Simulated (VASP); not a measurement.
# MoPd (P-6m2) in VASP: single point with r2SCAN

Aim: the single point of MoPd with r2SCAN.

All numbers are computed with VASP 6.6.1; they aren't measurements. Logs are shortened: lines on timing, memory, paths and dates and some standing lists are left out, and cuts for length are marked.

## 1. The cell of the first run

Symmetry: P-6m2, No. 187, hexagonal system. Conventional cell: a = 2.760 Å, b = 2.760 Å, c = 4.555 Å, α = 90.00°, β = 90.00°, γ = 120.00°. Within 3.6 Å of Mo (site symmetry -6m2) lie 6 Mo at 2.76 Å and 6 Pd at 2.78 Å. Within 3.6 Å of Pd (site symmetry -6m2) lie 6 Pd at 2.76 Å and 6 Mo at 2.78 Å.

## 2. Single point, r2SCAN

The input, POSCAR:

```
MoPd
1.0
    2.7599464251      0.0000000000      0.0000000000
   -1.3799732126      2.3901837172      0.0000000000
    0.0000000000      0.0000000000      4.5547104600
Mo Pd
1 1
Direct
    0.6666666667      0.3333333333      0.5000000000
    0.3333333333      0.6666666667      0.0000000000
```

The input, INCAR.step1:

```
SYSTEM = MoPd
ALGO     = Normal         ! electronic algorithm
EDIFF    = 1E-5           ! SCF threshold, eV
ENCUT    = 690            ! plane-wave cutoff, eV
GGA      = PE             ! functional
GGA_COMPAT= .FALSE.      
ISMEAR   = -1             ! smearing method
LASPH    = .TRUE.         ! aspherical terms in the spheres
LCHARG   = .FALSE.        ! write CHGCAR
LREAL    = .FALSE.        ! projectors in reciprocal space
LWAVE    = .TRUE.         ! write WAVECAR
NBANDS   = 23             ! bands
NELM     = 120            ! most SCF steps
PREC     = Accurate       ! precision mode
SIGMA    = 0.05           ! smearing width, eV
```

The input, INCAR.step2:

```
SYSTEM = MoPd
ALGO     = Normal         ! electronic algorithm
EDIFF    = 1E-6           ! SCF threshold, eV
ENCUT    = 690            ! plane-wave cutoff, eV
GGA_COMPAT= .FALSE.      
ISIF     = 2              ! what is computed and relaxed
ISMEAR   = -1             ! smearing method
ISTART   = 1            
LASPH    = .TRUE.         ! aspherical terms in the spheres
LCHARG   = .TRUE.         ! write CHGCAR
LELF     = .TRUE.         ! ELF
LMIXTAU  = .TRUE.       
LREAL    = .FALSE.        ! projectors in reciprocal space
LVHAR    = .TRUE.       
LWAVE    = .FALSE.        ! write WAVECAR
METAGGA  = R2SCAN         ! meta-GGA
NBANDS   = 23             ! bands
NELM     = 120            ! most SCF steps
PREC     = Accurate       ! precision mode
SIGMA    = 0.05           ! smearing width, eV
```

The input, KPOINTS:

```
k-points
0
G
  9 9 5
  0 0 0
```

Potentials or basis: VASP PAW PBE potentials, release 64 (Mo_sv, Pd_sv_GW).

Command:

```console
$ cat potpaw_PBE.64/Mo_sv/POTCAR potpaw_PBE.64/Pd_sv_GW/POTCAR > POTCAR
$ cp INCAR.step1 INCAR
$ mpirun -np 1 vasp_std > vasp.out
$ cp INCAR.step2 INCAR
$ mpirun -np 1 vasp_std > vasp.out
```

OUTCAR:

```text
SYSTEM = MoPd
   EDIFF = 1E-6
   ENCUT = 690
   ISIF = 2
   ISMEAR = -1
   ISTART = 1
   LASPH = .TRUE.
   LREAL = .FALSE.
   METAGGA = R2SCAN
   NELM = 120
   PREC = Accurate

 ion  position               nearest neighbor table
   1  0.667  0.333  0.500-   2 2.78   2 2.78   2 2.78   2 2.78   2 2.78   2 2.78
   2  0.333  0.667  0.000-   1 2.78   1 2.78   1 2.78   1 2.78   1 2.78   1 2.78

  LATTYP: Found a hexagonal cell.
 ALAT       =     2.7599464251
 C/A-ratio  =     1.6502894471

  Lattice vectors:

 A1 = (   2.7599464251,   0.0000000000,   0.0000000000)
 A2 = (  -1.3799732126,   2.3901837172,   0.0000000000)
 A3 = (   0.0000000000,   0.0000000000,   4.5547104600)

Analysis of symmetry for initial positions (statically):
=====================================================================
 Subroutine PRICEL returns:
 Original cell was already a primitive cell.

 Routine SETGRP: Setting up the symmetry group for a
 hexagonal supercell.

 Subroutine GETGRP returns: Found 12 space group operations
 (whereof 12 operations were pure point group operations)
 out of a pool of 24 trial point group operations.

The static configuration has the point symmetry D_3h.

Analysis of symmetry for dynamics (positions and initial velocities):
=====================================================================
 Subroutine PRICEL returns:
 Original cell was already a primitive cell.

 Routine SETGRP: Setting up the symmetry group for a
 hexagonal supercell.

 Subroutine GETGRP returns: Found 12 space group operations
 (whereof 12 operations were pure point group operations)
 out of a pool of 24 trial point group operations.

The dynamic configuration has the point symmetry D_3h.

 Subroutine INISYM returns: Found 12 space group operations
 (whereof 12 operations are pure point group operations),
 and found     1 'primitive' translations

----------------------------------------------------------------------------------------

                                     Primitive cell

  volume of cell :      30.0464

  direct lattice vectors                    reciprocal lattice vectors
     2.759946425  0.000000000  0.000000000     0.362325874  0.209188941  0.000000000
    -1.379973213  2.390183717  0.000000000     0.000000000  0.418377882  0.000000000
     0.000000000  0.000000000  4.554710460     0.000000000  0.000000000  0.219552924

  length of vectors
     2.759946425  2.759946425  4.554710460     0.418377882  0.418377882  0.219552924

[... 76 lines left out ...]
   LSORBIT =      F    spin-orbit coupling
   LASPH  =      T    aspherical Exc in radial PAW
   ENCUT  =  690.0 eV  50.71 Ry    7.12 a.u.   5.91  5.91  9.76*2*pi/ulx,y,z
   NELM   =    120;   NELMIN=  2; NELMDL=  0     # of ELM steps
   EDIFF  = 0.1E-05   stopping-criterion for ELM
   LREAL  =      F    real-space projection
   EDIFFG = 0.1E-04   stopping-criterion for IOM
   NSW    =      0    number of steps for IOM
   IBRION =     -1    ionic relax: 0-MD 1-quasi-New 2-CG
   NFREE  =      0    steps in history (QN), initial steepest desc. (CG)
   ISIF   =      2    stress and relaxation
   ISYM   =      2    0-nonsym 1-usesym 2-fastsym
   POTIM  = 0.5000    time-step for ionic-motion
   TEBEG  =    0.0;   TEEND  =   0.0 temperature during run
   PSTRESS=    0.0 pullay stress
   NELECT =      32.0000    total number of electrons
   NUPDOWN=      -1.0000    fix difference up-down
   EMIN   =  10.00;   EMAX   =-10.00  energy-range for DOS
   EFERMI =   0.00;   METHOD = LEGACY
   ISMEAR =    -1;   SIGMA  =   0.05  broadening in eV -4-tet -1-fermi 0-gaus
   EFERMI_NEDOS =   21; number of points for ismear=-14 and -15
   IALGO  =     38    algorithm
   IMIX   =      4    mixing-type and parameters
     AMIX     =   0.40;   BMIX     =  1.00
     AMIX_MAG =   1.60;   BMIX_MAG =  1.00
  volume/ion in A,a.u.               =      15.02       101.38
  Fermi-wavevector in a.u.,A,eV,Ry     =   1.671837  3.159314 38.028812  2.795039
  Thomas-Fermi vector in A             =   2.757089
   LORBIT       =      0    0 simple, 1 ext, 2 COOP (PROOUT), +10 PAW based schemes
   METAGGA = R2SCAN    functional components
   LHFCALC =     F    Hartree Fock is set to
   AEXX    =    0.0000 exact exchange contribution
   IVDW    =     0    specifies the selected vdW correction
   LEPSILON=     F    determine dielectric tensor
   LRPA    =     F    only Hartree local field effects (RPA)
 non-spin polarized calculation
  energy-cutoff  :      690.00
  volume of cell :       30.05
 maximum number of plane-waves:      1257
 NGX is ok and might be reduce to    24
   NGX = 11   NGY = 11   NGZ = 19

 number of electron      31.9999998 magnetization

 Free energy of the ion-electron system (eV)
  ---------------------------------------------------
  ext. energy  EPLUGINS =         0.00000000
  ---------------------------------------------------
  free energy    TOTEN  =       -47.39317058 eV

  energy without entropy =      -47.37736054  energy(sigma->0) =      -47.38526556

 E-fermi :  10.8404     XC(G=0): -14.6839

 val. band max:       10.8401467714   @ k =   0.3333  -0.0000   0.4000
 cond. band min:      10.8547552792   @ k =   0.1111  -0.0000   0.2000
 fundamental gap:      0.0146085078
 Fermi energy:        10.8404477416

 k-point     1 :       0.0000    0.0000    0.0000
  band No.  band energies     occupation
      1     -76.4388      2.00000
      2     -52.1067      2.00000
      3     -41.4873      2.00000
      4     -41.0724      2.00000
      5     -41.0724      2.00000
      6     -25.5415      2.00000
[... 613 lines left out ...]
     22      23.5146      0.00000
     23      24.2554      0.00000

 [... further k-points ...]

------------------------ aborting loop because EDIFF is reached ----------------------------------------

  FORCE on cell =-STRESS in cart. coord.  units (eV):
  Direction    XX          YY          ZZ          XY          YZ          ZX
  --------------------------------------------------------------------------------------
  -------------------------------------------------------------------------------------
  Total        0.1130040      0.1130040      0.1044904     -0.0000000      0.0000000      0.0000000
  in kB        6.0257588      6.0257588      5.5717824     -0.0000000      0.0000000      0.0000000
  external PRESSURE =       5.8744333 kB  Pullay stress =       0.0000000 kB

 VOLUME and BASIS-vectors are now :
 -----------------------------------------------------------------------------
  energy-cutoff  :      690.00
  volume of cell :       30.05
      direct lattice vectors                 reciprocal lattice vectors
     2.759946425  0.000000000  0.000000000     0.362325874  0.209188941  0.000000000
    -1.379973213  2.390183717  0.000000000     0.000000000  0.418377882  0.000000000
     0.000000000  0.000000000  4.554710460     0.000000000  0.000000000  0.219552924

 POSITION                                       TOTAL-FORCE (eV/Angst)
 -----------------------------------------------------------------------------------
      1.37997      0.79673      2.27736        -0.000000      0.000000      0.000000
     -0.00000      1.59346      0.00000         0.000000     -0.000000      0.000000
 -----------------------------------------------------------------------------------
    total drift:                                0.000000     -0.000000     -0.000000

  FREE ENERGIE OF THE ION-ELECTRON SYSTEM (eV)
  ---------------------------------------------------
  free  energy   TOTEN  =       -47.3931705826 eV

  energy  without entropy=      -47.3773605446  energy(sigma->0) =      -47.38526556
```

OUTCAR.step1:

```text
SYSTEM = MoPd
   EDIFF = 1E-5
   ENCUT = 690
   GGA = PE
   ISMEAR = -1
   LASPH = .TRUE.
   LREAL = .FALSE.
[... 845 lines left out ...]
      1.37997      0.79673      2.27736         0.000000     -0.000000      0.000000
     -0.00000      1.59346      0.00000        -0.000000      0.000000      0.000000
 -----------------------------------------------------------------------------------
    total drift:                                0.000000     -0.000000     -0.000000

  FREE ENERGIE OF THE ION-ELECTRON SYSTEM (eV)
  ---------------------------------------------------
  free  energy   TOTEN  =       -14.6114400248 eV

  energy  without entropy=      -14.5949129578  energy(sigma->0) =      -14.60317649
```

OSZICAR.step1:

```text
N       E                     dE             d eps       ncg     rms          rms(c)
DAV:   1     0.595127984593E+03    0.59513E+03   -0.22637E+04  1656   0.206E+03
DAV:   2     0.249201234380E+02   -0.57021E+03   -0.53842E+03  1677   0.775E+02
DAV:   3    -0.179746835139E+02   -0.42895E+02   -0.39708E+02  2500   0.204E+02
DAV:   4    -0.189546399108E+02   -0.97996E+00   -0.97570E+00  1948   0.313E+01
DAV:   5    -0.189948143403E+02   -0.40174E-01   -0.40171E-01  2591   0.663E+00    0.463E+01
DAV:   6    -0.245274474664E+02   -0.55326E+01   -0.62678E+01  2427   0.129E+02    0.427E+01
DAV:   7    -0.152126084758E+02    0.93148E+01   -0.10001E+01  2407   0.762E+01    0.190E+01
DAV:   8    -0.155211059723E+02   -0.30850E+00   -0.57978E+00  2442   0.366E+01    0.973E+00
DAV:   9    -0.146111225520E+02    0.90998E+00   -0.20399E+00  2386   0.203E+01    0.149E+00
DAV:  10    -0.146213939866E+02   -0.10271E-01   -0.13095E-01  2687   0.401E+00    0.896E-01
DAV:  11    -0.146113830417E+02    0.10011E-01   -0.15744E-02  2727   0.217E+00    0.199E-01
DAV:  12    -0.146120765414E+02   -0.69350E-03   -0.13277E-03  2683   0.580E-01    0.207E-01
DAV:  13    -0.146114786543E+02    0.59789E-03   -0.53347E-04  2455   0.395E-01    0.906E-02
DAV:  14    -0.146114398617E+02    0.38793E-04   -0.10900E-04  2090   0.127E-01    0.303E-02
DAV:  15    -0.146114400248E+02   -0.16304E-06   -0.34014E-06  1101   0.271E-02
   1 F= -.14611440E+02 E0= -.14603176E+02  d E =-.165271E-01
```

It took 2.2 min on 1 thread of Intel Xeon Platinum 8375C at 2.90GHz (Ice Lake), shared host; peak memory 0.21 GiB.

What came out:

```
Free energy            : -47.3932 eV
Pressure               : 0.6 GPa
Band gap on the k mesh : zero (bands 16 and 17 overlap by 2.11 eV)
```

Levels at points of the mesh, in eV from the Fermi level:
```csv
k point,band 12,band 13,band 14,band 15,band 16,band 17,band 18,band 19,band 20,band 21
"(0.00, 0.00, 0.00)",-3.33,-2.66,-2.24,-2.24,-0.55,-0.55,0.75,2.60,2.60,9.46
```

Caveat: the PAW data sets were made with another functional, which shifts forces and pressure a little.
